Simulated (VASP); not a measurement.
# YbSn (P4/mmm) in VASP: single point with LDA

Aim: the single point of YbSn with LDA.

Everything below comes from runs of VASP 6.6.1. Logs are shortened: lines on timing, memory, paths and dates and some standing lists are left out, and cuts for length are marked.

## 1. The cell of the first run

It takes space group P4/mmm (No. 123, tetragonal). The conventional cell has a = 3.320 Å, b = 3.320 Å, c = 4.428 Å, α = 90.00°, β = 90.00°, γ = 90.00°. Within 4.2 Å of Yb (site symmetry 4/mmm) lie 8 Sn at 3.23 Å and 4 Yb at 3.32 Å. Sn (site symmetry 4/mmm) has 8 Yb at 3.23 Å and 4 Sn at 3.32 Å within 4.2 Å.

## 2. Single point, LDA

Input file INCAR:

```
  PREC = Accurate
  ENCUT = 600
  EDIFF = 1E-6
  ISMEAR = 0
  SIGMA = 0.05
  LREAL = F
  LASPH = T
  NELM = 200
  ALGO = Normal
  ISIF = 2
  LWAVE = F
  LCHARG = F
  GGA = CA
  NBANDS = 26
  GGA_COMPAT = F
  LMAXMIX = 6
```

Input file KPOINTS:

```
Automatic mesh
0
Gamma
  6 6 5
```

Input file POSCAR:

```
YbSn
1.0
    3.3199656429      0.0000000000      0.0000000000
    0.0000000000      3.3199656429      0.0000000000
    0.0000000000      0.0000000000      4.4277693072
Yb Sn
1 1
Direct
    0.5000000000      0.5000000000      0.5000000000
    0.0000000000      0.0000000000      0.0000000000
```

Potentials or basis: VASP PAW PBE potentials, release 64 (Yb, Sn_d).

The run is started by

```console
cat potpaw_PBE.64/Yb/POTCAR potpaw_PBE.64/Sn_d/POTCAR > POTCAR
mpirun -np 1 vasp_std > vasp.out
```

OUTCAR:

```text
PREC = Accurate
   ENCUT = 600
   EDIFF = 1E-6
   ISMEAR = 0
   LREAL = F
   LASPH = T
   NELM = 200
   ISIF = 2
   GGA = CA

 ion  position               nearest neighbor table
   1  0.500  0.500  0.500-   2 3.23   2 3.23   2 3.23   2 3.23   2 3.23   2 3.23   2 3.23   2 3.23

   2  0.000  0.000  0.000-   1 3.23   1 3.23   1 3.23   1 3.23   1 3.23   1 3.23   1 3.23   1 3.23

  LATTYP: Found a simple tetragonal cell.
 ALAT       =     3.3199656429
 C/A-ratio  =     1.3336792556

  Lattice vectors:

 A1 = (   3.3199656429,   0.0000000000,   0.0000000000)
 A2 = (   0.0000000000,   3.3199656429,   0.0000000000)
 A3 = (   0.0000000000,   0.0000000000,   4.4277693072)

Analysis of symmetry for initial positions (statically):
=====================================================================
 Subroutine PRICEL returns:
 Original cell was already a primitive cell.

 Routine SETGRP: Setting up the symmetry group for a
 simple tetragonal supercell.

 Subroutine GETGRP returns: Found 16 space group operations
 (whereof 16 operations were pure point group operations)
 out of a pool of 16 trial point group operations.

The static configuration has the point symmetry D_4h.

Analysis of symmetry for dynamics (positions and initial velocities):
=====================================================================
 Subroutine PRICEL returns:
 Original cell was already a primitive cell.

 Routine SETGRP: Setting up the symmetry group for a
 simple tetragonal supercell.

 Subroutine GETGRP returns: Found 16 space group operations
 (whereof 16 operations were pure point group operations)
 out of a pool of 16 trial point group operations.

The dynamic configuration has the point symmetry D_4h.

 Subroutine INISYM returns: Found 16 space group operations
 (whereof 16 operations are pure point group operations),
 and found     1 'primitive' translations

----------------------------------------------------------------------------------------

                                     Primitive cell

  volume of cell :      48.8036

  direct lattice vectors                    reciprocal lattice vectors
     3.319965643  0.000000000  0.000000000     0.301207936  0.000000000  0.000000000
     0.000000000  3.319965643  0.000000000     0.000000000  0.301207936  0.000000000
     0.000000000  0.000000000  4.427769307     0.000000000  0.000000000  0.225847358

  length of vectors
     3.319965643  3.319965643  4.427769307     0.301207936  0.301207936  0.225847358

  position of ions in fractional coordinates (direct lattice)
     0.500000000  0.500000000  0.500000000
     0.000000000  0.000000000  0.000000000

  ion indices of the primitive-cell ions
   primitive index   ion index
                 1           1
                 2           2

----------------------------------------------------------------------------------------

 KPOINTS: Automatic mesh

Automatic generation of k-mesh.
 Grid dimensions read from file:
 generate k-points for:    6    6    5

 Generating k-lattice:

  Cartesian coordinates                     Fractional coordinates (reciprocal lattice)
     0.050201323  0.000000000  0.000000000     0.166666667  0.000000000  0.000000000
     0.000000000  0.050201323  0.000000000     0.000000000  0.166666667  0.000000000
     0.000000000  0.000000000  0.045169472     0.000000000  0.000000000  0.200000000

  Length of vectors
     0.050201323  0.050201323  0.045169472

  Shift w.r.t. Gamma in fractional coordinates (k-lattice)
     0.000000000  0.000000000  0.000000000

 Subroutine IBZKPT returns following result:
 ===========================================

 Found     30 irreducible k-points:

 Following reciprocal coordinates:
            Coordinates               Weight
  0.000000  0.000000  0.000000      1.000000
  0.166667  0.000000  0.000000      4.000000
  0.333333  0.000000  0.000000      4.000000
  0.500000  0.000000  0.000000      2.000000
  0.166667  0.166667  0.000000      4.000000
  0.333333  0.166667  0.000000      8.000000
[... 16 lines left out ...]
  0.333333  0.000000  0.400000      8.000000
  0.500000  0.000000  0.400000      4.000000
 [... further k-points ...]
   k-points           NKPTS =     30   k-points in BZ     NKDIM =     30   number of bands    NBANDS=     26
   number of dos      NEDOS =    301   number of ions     NIONS =      2
   total plane-waves  NPLWV =  28224
   dimension x,y,z NGX =    28 NGY =   28 NGZ =   36
   dimension x,y,z NGXF=    56 NGYF=   56 NGZF=   72
   ions per type =               1   1
   NGX,Y,Z   is equivalent  to a cutoff of  14.02, 14.02, 13.52 a.u.
   NGXF,Y,Z  is equivalent  to a cutoff of  28.04, 28.04, 27.03 a.u.
 SYSTEM =  unknown system
   PREC   = accura    normal or accurate (medium, high low for compatibility)
   ISTART =      0    job   : 0-new  1-cont  2-samecut
   ICHARG =      2    charge: 1-file 2-atom 10-const
   ISPIN  =      1    spin polarized calculation?
   LNONCOLLINEAR =      F non collinear calculations
   LSORBIT =      F    spin-orbit coupling
   LASPH  =      T    aspherical Exc in radial PAW
   ENCUT  =  600.0 eV  44.10 Ry    6.64 a.u.   6.63  6.63  8.84*2*pi/ulx,y,z
   NELM   =    200;   NELMIN=  2; NELMDL= -5     # of ELM steps
   EDIFF  = 0.1E-05   stopping-criterion for ELM
   LREAL  =      F    real-space projection
   EDIFFG = 0.1E-04   stopping-criterion for IOM
   NSW    =      0    number of steps for IOM
   IBRION =     -1    ionic relax: 0-MD 1-quasi-New 2-CG
   NFREE  =      0    steps in history (QN), initial steepest desc. (CG)
   ISIF   =      2    stress and relaxation
   ISYM   =      2    0-nonsym 1-usesym 2-fastsym
   POTIM  = 0.5000    time-step for ionic-motion
   TEBEG  =    0.0;   TEEND  =   0.0 temperature during run
   PSTRESS=    0.0 pullay stress
   NELECT =      38.0000    total number of electrons
   NUPDOWN=      -1.0000    fix difference up-down
   EMIN   =  10.00;   EMAX   =-10.00  energy-range for DOS
   EFERMI =   0.00;   METHOD = LEGACY
   ISMEAR =     0;   SIGMA  =   0.05  broadening in eV -4-tet -1-fermi 0-gaus
   EFERMI_NEDOS =   21; number of points for ismear=-14 and -15
   IALGO  =     38    algorithm
   IMIX   =      4    mixing-type and parameters
     AMIX     =   0.40;   BMIX     =  1.00
     AMIX_MAG =   1.60;   BMIX_MAG =  1.00
  volume/ion in A,a.u.               =      24.40       164.67
  Fermi-wavevector in a.u.,A,eV,Ry     =   1.506094  2.846104 30.862341  2.268318
  Thomas-Fermi vector in A             =   2.616856
   LORBIT       =      0    0 simple, 1 ext, 2 COOP (PROOUT), +10 PAW based schemes
   GGA     = CA    functional components
   LHFCALC =     F    Hartree Fock is set to
   AEXX    =    0.0000 exact exchange contribution
   IVDW    =     0    specifies the selected vdW correction
   LEPSILON=     F    determine dielectric tensor
   LRPA    =     F    only Hartree local field effects (RPA)
 non-spin polarized calculation
 Gauss-broadening in eV      SIGMA  =   0.05
  energy-cutoff  :      600.00
  volume of cell :       48.80
 maximum number of plane-waves:      1654
 NGX is ok and might be reduce to    28
   NGX = 13   NGY = 13   NGZ = 17

 number of electron      38.0000004 magnetization

 Free energy of the ion-electron system (eV)
  ---------------------------------------------------
  ext. energy  EPLUGINS =         0.00000000
  ---------------------------------------------------
  free energy    TOTEN  =       -10.13502060 eV

  energy without entropy =      -10.13185348  energy(sigma->0) =      -10.13343704

 E-fermi :   5.9169     XC(G=0): -11.3860

 val. band max:        5.9159187469   @ k =   0.3333   0.3333   0.4000
 cond. band min:       5.9607951155   @ k =   0.3333   0.3333   0.0000
 fundamental gap:      0.0448763685
 Fermi energy:         5.9168743121

 k-point     1 :       0.0000    0.0000    0.0000
  band No.  band energies     occupation
      1     -45.4135      2.00000
      2     -17.9780      2.00000
      3     -17.7312      2.00000
      4     -17.7312      2.00000
      5     -15.2444      2.00000
      6     -15.0662      2.00000
[... 18 lines left out ...]
     25      11.5892      0.00000
     26      12.7172      0.00000

 k-point     2 :       0.1667    0.0000    0.0000
  band No.  band energies     occupation
      1     -45.4070      2.00000
      2     -17.9669      2.00000
      3     -17.8772      2.00000
      4     -17.7202      2.00000
      5     -15.2137      2.00000
      6     -15.0775      2.00000
[... 18 lines left out ...]
     25      12.7008      0.00000
     26      12.9546      0.00000

 k-point     3 :       0.3333    0.0000    0.0000
  band No.  band energies     occupation
      1     -45.3940      2.00000
      2     -18.1558      2.00000
      3     -17.9451      2.00000
      4     -17.6982      2.00000
      5     -15.1684      2.00000
      6     -15.0999      2.00000
[... 18 lines left out ...]
     25      13.4988      0.00000
     26      13.5712      0.00000

 k-point     4 :       0.5000    0.0000    0.0000
  band No.  band energies     occupation
      1     -45.3876      2.00000
      2     -18.2892      2.00000
      3     -17.9342      2.00000
      4     -17.6871      2.00000
      5     -15.1532      2.00000
      6     -15.1110      2.00000
[... 18 lines left out ...]
     25      13.7195      0.00000
     26      14.5582      0.00000

 k-point     5 :       0.1667    0.1667    0.0000
  band No.  band energies     occupation
      1     -45.4006      2.00000
      2     -17.9533      2.00000
      3     -17.8732      2.00000
      4     -17.8523      2.00000
      5     -15.1779      2.00000
      6     -15.0915      2.00000
[... 18 lines left out ...]
     25      12.2399      0.00000
     26      14.6585      0.00000

 k-point     6 :       0.3333    0.1667    0.0000
  band No.  band energies     occupation
      1     -45.3877      2.00000
      2     -18.1360      2.00000
      3     -17.9259      2.00000
      4     -17.8336      2.00000
      5     -15.1243      2.00000
      6     -15.1188      2.00000
[... 427 lines left out ...]
 k-point    21 :       0.0000    0.0000    0.4000
  band No.  band energies     occupation
      1     -45.4130      2.00000
      2     -18.0292      2.00000
      3     -17.7384      2.00000
      4     -17.7384      2.00000
      5     -15.2436      2.00000
      6     -15.0660      2.00000
[... 18 lines left out ...]
     25      14.3954      0.00000
     26      14.6397      0.00000

 k-point    22 :       0.1667    0.0000    0.4000
  band No.  band energies     occupation
      1     -45.4066      2.00000
      2     -18.0083      2.00000
      3     -17.8771      2.00000
      4     -17.7238      2.00000
      5     -15.2136      2.00000
      6     -15.0797      2.00000
[... 18 lines left out ...]
     25      14.1562      0.00000
     26      14.4194      0.00000

 k-point    23 :       0.3333    0.0000    0.4000
  band No.  band energies     occupation
      1     -45.3937      2.00000
      2     -18.1445      2.00000
      3     -17.9659      2.00000
      4     -17.6945      2.00000
      5     -15.1676      2.00000
      6     -15.1068      2.00000
[... 18 lines left out ...]
     25      13.2728      0.00000
     26      13.5048      0.00000

 k-point    24 :       0.5000    0.0000    0.4000
  band No.  band energies     occupation
      1     -45.3872      2.00000
      2     -18.2732      2.00000
      3     -17.9446      2.00000
      4     -17.6798      2.00000
      5     -15.1517      2.00000
      6     -15.1203      2.00000
[... 18 lines left out ...]
     25      12.2672      0.00000
     26      14.7449      0.00000

 [... further k-points ...]

------------------------ aborting loop because EDIFF is reached ----------------------------------------

  FORCE on cell =-STRESS in cart. coord.  units (eV):
  Direction    XX          YY          ZZ          XY          YZ          ZX
  --------------------------------------------------------------------------------------
  -------------------------------------------------------------------------------------
  Total       -0.4985296     -0.4985296     -0.5283447      0.0000000     -0.0000000     -0.0000000
  in kB      -16.3662569    -16.3662569    -17.3450585      0.0000000     -0.0000000     -0.0000000
  external PRESSURE =     -16.6925241 kB  Pullay stress =       0.0000000 kB

 VOLUME and BASIS-vectors are now :
 -----------------------------------------------------------------------------
  energy-cutoff  :      600.00
  volume of cell :       48.80
      direct lattice vectors                 reciprocal lattice vectors
     3.319965643  0.000000000  0.000000000     0.301207936  0.000000000  0.000000000
     0.000000000  3.319965643  0.000000000     0.000000000  0.301207936  0.000000000
     0.000000000  0.000000000  4.427769307     0.000000000  0.000000000  0.225847358

 POSITION                                       TOTAL-FORCE (eV/Angst)
 -----------------------------------------------------------------------------------
      1.65998      1.65998      2.21388         0.000000      0.000000      0.000000
      0.00000      0.00000      0.00000         0.000000      0.000000      0.000000
 -----------------------------------------------------------------------------------
    total drift:                                0.000000      0.000000      0.000000

  FREE ENERGIE OF THE ION-ELECTRON SYSTEM (eV)
  ---------------------------------------------------
  free  energy   TOTEN  =       -10.1350205978 eV

  energy  without entropy=      -10.1318534806  energy(sigma->0) =      -10.13343704
```

It took 1.9 min on 1 thread of Intel Xeon (Emerald Rapids), shared host; peak memory 0.2 GiB.

What came out:

| Quantity | Value |
| --- | --- |
| Free energy | -10.1350 eV |
| Pressure | -1.7 GPa |
| Band gap on the k mesh | zero (bands 19 and 20 overlap by 0.98 eV) |

Stress tensor (GPa, compression positive):
```
-1.64  0.00  0.00
 0.00 -1.64  0.00
 0.00  0.00 -1.73
```

Levels at points of the mesh, in eV from the Fermi level:
| k point | band 17 | band 18 | band 19 | band 20 | band 21 | band 22 |
| --- | --- | --- | --- | --- | --- | --- |
| (0.00, 0.00, 0.00) | -0.47 | -0.47 | -0.10 | 0.47 | 3.95 | 3.95 |
| (0.50, 0.00, 0.00) | -0.44 | -0.41 | -0.40 | 0.85 | 2.71 | 4.66 |
| (0.50, 0.50, 0.00) | -0.40 | -0.31 | -0.31 | 0.35 | 1.65 | 1.65 |

Caveat: the PAW data sets were made with another functional, which shifts forces and pressure a little; spin-orbit coupling is left out, which moves the levels of the heavy elements. Spin polarisation is off, so any magnetic state and its effect on volume and gap are missing.

The gap in the log of VASP goes by the Fermi energy; the results here count the filled bands.